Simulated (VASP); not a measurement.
# ThSb (Fm-3m) in VASP: a series of runs

The runs below take ThSb through single point, with PBE.

Everything below comes from runs of VASP 6.6.1. Logs are shortened: lines on timing, memory, paths and dates and some standing lists are left out, and cuts for length are marked.

### Step 1. Starting point

The structure is cubic, space group Fm-3m (No. 225). The conventional cell has a = 6.318 Å, b = 6.318 Å, c = 6.318 Å, α = 90.00°, β = 90.00°, γ = 90.00°. Th (site symmetry m-3m) is surrounded by 6 Sb at 3.16 Å. Sb (site symmetry m-3m) is surrounded by 6 Th at 3.16 Å.

### Step 2. Single point, PBE

File INCAR:

```
PREC     = Accurate       # precision mode
ENCUT    = 520            # plane-wave cutoff, eV
EDIFF    = 1E-6           # SCF threshold, eV
ISMEAR   = -1             # smearing method
SIGMA    = 0.03           # smearing width, eV
LREAL    = False          # projectors in reciprocal space
LASPH    = True           # aspherical terms in the spheres
NELM     = 100            # most SCF steps
ALGO     = Normal         # electronic algorithm
ISIF     = 2              # what is computed and relaxed
LWAVE    = False          # write WAVECAR
LCHARG   = False          # write CHGCAR
GGA      = PE             # functional
NBANDS   = 16             # bands
```

File KPOINTS:

```
regular mesh
0
Gamma
  10 10 10
```

File POSCAR:

```
ThSb
1.0
    0.0000000000      3.1590000000      3.1590000000
    3.1590000000      0.0000000000      3.1590000000
    3.1590000000      3.1590000000      0.0000000000
Th Sb
1 1
Direct
    0.0000000000      0.0000000000      0.0000000000
    0.5000000000      0.5000000000      0.5000000000
```

Potentials or basis: VASP PAW PBE potentials, release 64 (Th, Sb).

On the command line:

```bash
$ cat potpaw_PBE.64/Th/POTCAR potpaw_PBE.64/Sb/POTCAR > POTCAR
$ mpirun -np 1 vasp_std > vasp.out
```

OUTCAR:

```text
PREC = Accurate
   ENCUT = 520
   EDIFF = 1E-6
   ISMEAR = -1
   LREAL = False
   LASPH = True
   NELM = 100
   ISIF = 2
   GGA = PE

 ion  position               nearest neighbor table
   1  0.000  0.000  0.000-   2 3.16   2 3.16   2 3.16   2 3.16   2 3.16   2 3.16
   2  0.500  0.500  0.500-   1 3.16   1 3.16   1 3.16   1 3.16   1 3.16   1 3.16

  LATTYP: Found a face centered cubic cell.
 ALAT       =     6.3180000000

  Lattice vectors:

 A1 = (   0.0000000000,   3.1590000000,   3.1590000000)
 A2 = (   3.1590000000,   0.0000000000,   3.1590000000)
 A3 = (   3.1590000000,   3.1590000000,   0.0000000000)

Analysis of symmetry for initial positions (statically):
=====================================================================
 Subroutine PRICEL returns:
 Original cell was already a primitive cell.

 Routine SETGRP: Setting up the symmetry group for a
 face centered cubic supercell.

 Subroutine GETGRP returns: Found 48 space group operations
 (whereof 48 operations were pure point group operations)
 out of a pool of 48 trial point group operations.

The static configuration has the point symmetry O_h .

Analysis of symmetry for dynamics (positions and initial velocities):
=====================================================================
 Subroutine PRICEL returns:
 Original cell was already a primitive cell.

 Routine SETGRP: Setting up the symmetry group for a
 face centered cubic supercell.

 Subroutine GETGRP returns: Found 48 space group operations
 (whereof 48 operations were pure point group operations)
 out of a pool of 48 trial point group operations.

The dynamic configuration has the point symmetry O_h .

 Subroutine INISYM returns: Found 48 space group operations
 (whereof 48 operations are pure point group operations),
 and found     1 'primitive' translations

----------------------------------------------------------------------------------------

                                     Primitive cell

  volume of cell :      63.0491

  direct lattice vectors                    reciprocal lattice vectors
     0.000000000  3.159000000  3.159000000    -0.158277936  0.158277936  0.158277936
     3.159000000  0.000000000  3.159000000     0.158277936 -0.158277936  0.158277936
     3.159000000  3.159000000  0.000000000     0.158277936  0.158277936 -0.158277936

  length of vectors
     4.467500644  4.467500644  4.467500644     0.274145427  0.274145427  0.274145427

  position of ions in fractional coordinates (direct lattice)
     0.000000000  0.000000000  0.000000000
[... 66 lines left out ...]
   NGX,Y,Z   is equivalent  to a cutoff of  13.40, 13.40, 13.40 a.u.
   NGXF,Y,Z  is equivalent  to a cutoff of  26.79, 26.79, 26.79 a.u.
 SYSTEM =  unknown system
   PREC   = accura    normal or accurate (medium, high low for compatibility)
   ISTART =      0    job   : 0-new  1-cont  2-samecut
   ICHARG =      2    charge: 1-file 2-atom 10-const
   ISPIN  =      1    spin polarized calculation?
   LNONCOLLINEAR =      F non collinear calculations
   LSORBIT =      F    spin-orbit coupling
   LASPH  =      T    aspherical Exc in radial PAW
   ENCUT  =  520.0 eV  38.22 Ry    6.18 a.u.   8.31  8.31  8.31*2*pi/ulx,y,z
   NELM   =    100;   NELMIN=  2; NELMDL= -5     # of ELM steps
   EDIFF  = 0.1E-05   stopping-criterion for ELM
[... 8 lines left out ...]
   TEBEG  =    0.0;   TEEND  =   0.0 temperature during run
   PSTRESS=    0.0 pullay stress
   NELECT =      17.0000    total number of electrons
   NUPDOWN=      -1.0000    fix difference up-down
   EMIN   =  10.00;   EMAX   =-10.00  energy-range for DOS
   EFERMI =   0.00;   METHOD = LEGACY
   ISMEAR =    -1;   SIGMA  =   0.03  broadening in eV -4-tet -1-fermi 0-gaus
   EFERMI_NEDOS =   21; number of points for ismear=-14 and -15
   IALGO  =     38    algorithm
   IMIX   =      4    mixing-type and parameters
     AMIX     =   0.40;   BMIX     =  1.00
     AMIX_MAG =   1.60;   BMIX_MAG =  1.00
  volume/ion in A,a.u.               =      31.52       212.74
  Fermi-wavevector in a.u.,A,eV,Ry     =   1.057625  1.998621 15.219064  1.118570
  Thomas-Fermi vector in A             =   2.192904
   LORBIT       =      0    0 simple, 1 ext, 2 COOP (PROOUT), +10 PAW based schemes
   GGA     = PE    functional components
   LHFCALC =     F    Hartree Fock is set to
   AEXX    =    0.0000 exact exchange contribution
   IVDW    =     0    specifies the selected vdW correction
   LEPSILON=     F    determine dielectric tensor
   LRPA    =     F    only Hartree local field effects (RPA)
 non-spin polarized calculation
  energy-cutoff  :      520.00
  volume of cell :       63.05
 maximum number of plane-waves:      1719
 NGX is ok and might be reduce to    36
   NGX = 17   NGY = 17   NGZ = 17

 number of electron      17.0000000 magnetization

 Free energy of the ion-electron system (eV)
  ---------------------------------------------------
  ext. energy  EPLUGINS =         0.00000000
  ---------------------------------------------------
  free energy    TOTEN  =       -13.39131969 eV

  energy without entropy =      -13.38696318  energy(sigma->0) =      -13.38914144

 E-fermi :   7.6559     XC(G=0): -10.1741

 val. band max:        7.6541473808   @ k =   0.5000   0.2000   0.0000
 cond. band min:       7.7255580286   @ k =  -0.3000   0.4000   0.1000
 fundamental gap:      0.0714106478
 Fermi energy:         7.6558663683

 k-point     1 :       0.0000    0.0000    0.0000
  band No.  band energies     occupation
      1     -32.6149      2.00000
      2     -10.4190      2.00000
      3     -10.4190      2.00000
      4     -10.4190      2.00000
      5      -2.8118      2.00000
      6       6.4622      2.00000
[... 433 lines left out ...]
      3     -10.5384      2.00000
      4     -10.5259      2.00000
      5      -1.8450      2.00000
      6       4.2238      2.00000
[... 8 lines left out ...]
     15       9.6470      0.00000
     16      10.1168      0.00000

 [... further k-points ...]
[... 5 lines left out ...]
  --------------------------------------------------------------------------------------
  -------------------------------------------------------------------------------------
  Total        0.8231882      0.8231882      0.8231882     -0.0000000     -0.0000000      0.0000000
  in kB       20.9185138     20.9185138     20.9185138     -0.0000000     -0.0000000      0.0000000
  external PRESSURE =      20.9185138 kB  Pullay stress =       0.0000000 kB

 VOLUME and BASIS-vectors are now :
 -----------------------------------------------------------------------------
  energy-cutoff  :      520.00
  volume of cell :       63.05
      direct lattice vectors                 reciprocal lattice vectors
     0.000000000  3.159000000  3.159000000    -0.158277936  0.158277936  0.158277936
     3.159000000  0.000000000  3.159000000     0.158277936 -0.158277936  0.158277936
     3.159000000  3.159000000  0.000000000     0.158277936  0.158277936 -0.158277936

 POSITION                                       TOTAL-FORCE (eV/Angst)
 -----------------------------------------------------------------------------------
      0.00000      0.00000      0.00000         0.000000     -0.000000      0.000000
      3.15900      3.15900      3.15900         0.000000      0.000000      0.000000
 -----------------------------------------------------------------------------------
    total drift:                               -0.000000      0.000000      0.000000

  FREE ENERGIE OF THE ION-ELECTRON SYSTEM (eV)
  ---------------------------------------------------
  free  energy   TOTEN  =       -13.3913196916 eV

  energy  without entropy=      -13.3869631835  energy(sigma->0) =      -13.38914144
```

OSZICAR:

```text
N       E                     dE             d eps       ncg     rms          rms(c)
DAV:   1     0.134317512083E+03    0.13432E+03   -0.65524E+03  1504   0.924E+02
DAV:   2    -0.116425981905E+01   -0.13548E+03   -0.12928E+03  1816   0.202E+02
DAV:   3    -0.139192811163E+02   -0.12755E+02   -0.12454E+02  2104   0.696E+01
DAV:   4    -0.145183200218E+02   -0.59904E+00   -0.59786E+00  2568   0.144E+01
DAV:   5    -0.145210339824E+02   -0.27140E-02   -0.27131E-02  2016   0.987E-01    0.278E+01
DAV:   6    -0.134736217326E+02    0.10474E+01   -0.29673E+00  2304   0.798E+00    0.207E+01
DAV:   7    -0.134620074200E+02    0.11614E-01   -0.22984E+00  2560   0.732E+00    0.672E+00
DAV:   8    -0.134390440266E+02    0.22963E-01   -0.15476E+00  2392   0.610E+00    0.120E+00
DAV:   9    -0.133912946149E+02    0.47749E-01   -0.34092E-01  2264   0.285E+00    0.269E-01
DAV:  10    -0.133913279531E+02   -0.33338E-04   -0.72125E-03  1984   0.582E-01    0.336E-01
DAV:  11    -0.133913278359E+02    0.11714E-06   -0.44921E-04  2352   0.117E-01    0.604E-02
DAV:  12    -0.133913194846E+02    0.83513E-05   -0.44772E-05  2232   0.368E-02    0.591E-02
DAV:  13    -0.133913196916E+02   -0.20698E-06   -0.35911E-06  1992   0.120E-02
   1 F= -.13391320E+02 E0= -.13389141E+02  d E =-.435651E-02
```

stdout:

```text
POSCAR found type information on POSCAR ThSb
 POSCAR found :  2 types and       2 ions
 scaLAPACK will be used
 LDA part: xc-table for (Slater+PW92), standard interpolation
 POSCAR, INCAR and KPOINTS ok, starting setup
 FFT: planning ... GRIDC
 FFT: planning ... GRID_SOFT
 FFT: planning ... GRID
 WAVECAR not read
 entering main loop
```

Run time: 44 s. Hardware: 1 thread of Intel Xeon Platinum 8488C (Sapphire Rapids), shared host; peak memory 0.24 GiB.

Results:

- Free energy: -13.3913 eV
- Pressure: 2.1 GPa
- Band gap on the k mesh: none (metal or under the smearing width)

Caveat: spin-orbit coupling is left out, which moves the levels of the heavy elements.

### Step 3. Single point, PBE (volume scaled by 1.02)

File INCAR:

```
PREC = Accurate ; ENCUT = 520
EDIFF = 1E-6 ; ISMEAR = -1
SIGMA = 0.03 ; LREAL = F
LASPH = T ; NELM = 60
ALGO = Fast ; ISIF = 2
LWAVE = F ; LCHARG = F
GGA = PE ; NBANDS = 16
```

KPOINTS is that of step 2.

File POSCAR:

```
ThSb
1.0
    0.0000000000      3.1799211395      3.1799211395
    3.1799211395      0.0000000000      3.1799211395
    3.1799211395      3.1799211395      0.0000000000
Th Sb
1 1
Direct
    0.0000000000      0.0000000000      0.0000000000
    0.5000000000      0.5000000000      0.5000000000
```

Potentials or basis: VASP PAW PBE potentials, release 64 (Th, Sb).

On the command line:

```bash
$ cat potpaw_PBE.64/Th/POTCAR potpaw_PBE.64/Sb/POTCAR > POTCAR
$ mpirun -np 1 vasp_std > vasp.out
```

OUTCAR:

```text
PREC = Accurate
   ENCUT = 520
   EDIFF = 1E-6
   ISMEAR = -1
   LREAL = F
   LASPH = T
   NELM = 60
   ISIF = 2
   GGA = PE

 ion  position               nearest neighbor table
   1  0.000  0.000  0.000-   2 3.18   2 3.18   2 3.18   2 3.18   2 3.18   2 3.18
   2  0.500  0.500  0.500-   1 3.18   1 3.18   1 3.18   1 3.18   1 3.18   1 3.18

  LATTYP: Found a face centered cubic cell.
 ALAT       =     6.3598422790

  Lattice vectors:

 A1 = (   0.0000000000,   3.1799211395,   3.1799211395)
[... 193 lines left out ...]
      6       6.2761      2.00000
[... 433 lines left out ...]
      3     -10.7732      2.00000
      4     -10.7617      2.00000
      5      -1.9977      2.00000
      6       4.0544      2.00000
[... 8 lines left out ...]
     15       9.3911      0.00000
     16      10.1429      0.00000

 [... further k-points ...]
[... 5 lines left out ...]
  --------------------------------------------------------------------------------------
  -------------------------------------------------------------------------------------
  Total        0.1678231      0.1678231      0.1678231      0.0000000      0.0000000      0.0000000
  in kB        4.1810300      4.1810300      4.1810300      0.0000000      0.0000000      0.0000000
  external PRESSURE =       4.1810300 kB  Pullay stress =       0.0000000 kB

 VOLUME and BASIS-vectors are now :
 -----------------------------------------------------------------------------
  energy-cutoff  :      520.00
  volume of cell :       64.31
      direct lattice vectors                 reciprocal lattice vectors
     0.000000000  3.179921140  3.179921140    -0.157236604  0.157236604  0.157236604
     3.179921140  0.000000000  3.179921140     0.157236604 -0.157236604  0.157236604
     3.179921140  3.179921140  0.000000000     0.157236604  0.157236604 -0.157236604

 POSITION                                       TOTAL-FORCE (eV/Angst)
 -----------------------------------------------------------------------------------
      0.00000      0.00000      0.00000         0.000000     -0.000000     -0.000000
      3.17992      3.17992      3.17992        -0.000000      0.000000      0.000000
 -----------------------------------------------------------------------------------
    total drift:                               -0.000000      0.000000      0.000000

  FREE ENERGIE OF THE ION-ELECTRON SYSTEM (eV)
  ---------------------------------------------------
  free  energy   TOTEN  =       -13.4010484077 eV

  energy  without entropy=      -13.3964796629  energy(sigma->0) =      -13.39876404
```

OSZICAR:

```text
N       E                     dE             d eps       ncg     rms          rms(c)
DAV:   1     0.127472263146E+03    0.12747E+03   -0.64421E+03  1504   0.918E+02
DAV:   2    -0.144797113320E+01   -0.12892E+03   -0.12319E+03  1840   0.199E+02
DAV:   3    -0.139472961939E+02   -0.12499E+02   -0.12334E+02  2136   0.682E+01
[... 20 lines left out ...]
RMM:  24    -0.134010383825E+02    0.82859E-05   -0.31313E-04  2554   0.780E-02    0.228E-02
RMM:  25    -0.134010463885E+02   -0.80060E-05   -0.56883E-05  2505   0.288E-02    0.240E-02
RMM:  26    -0.134010466075E+02   -0.21896E-06   -0.36278E-05  2403   0.202E-02    0.699E-03
RMM:  27    -0.134010478400E+02   -0.12325E-05   -0.13716E-05  2221   0.129E-02    0.118E-02
RMM:  28    -0.134010484077E+02   -0.56775E-06   -0.42033E-06  1942   0.817E-03
   1 F= -.13401048E+02 E0= -.13398764E+02  d E =-.456874E-02
```

It took 3.8 min on 1 thread of Intel Xeon Platinum 8488C (Sapphire Rapids), shared host; peak memory 0.26 GiB.

Results:

| Item | Value |
| --- | --- |
| Free energy | -13.4010 eV |
| Pressure | 0.4 GPa |
| Band gap on the k mesh | none (metal or under the smearing width) |

Caveat: spin-orbit coupling is left out, which moves the levels of the heavy elements.
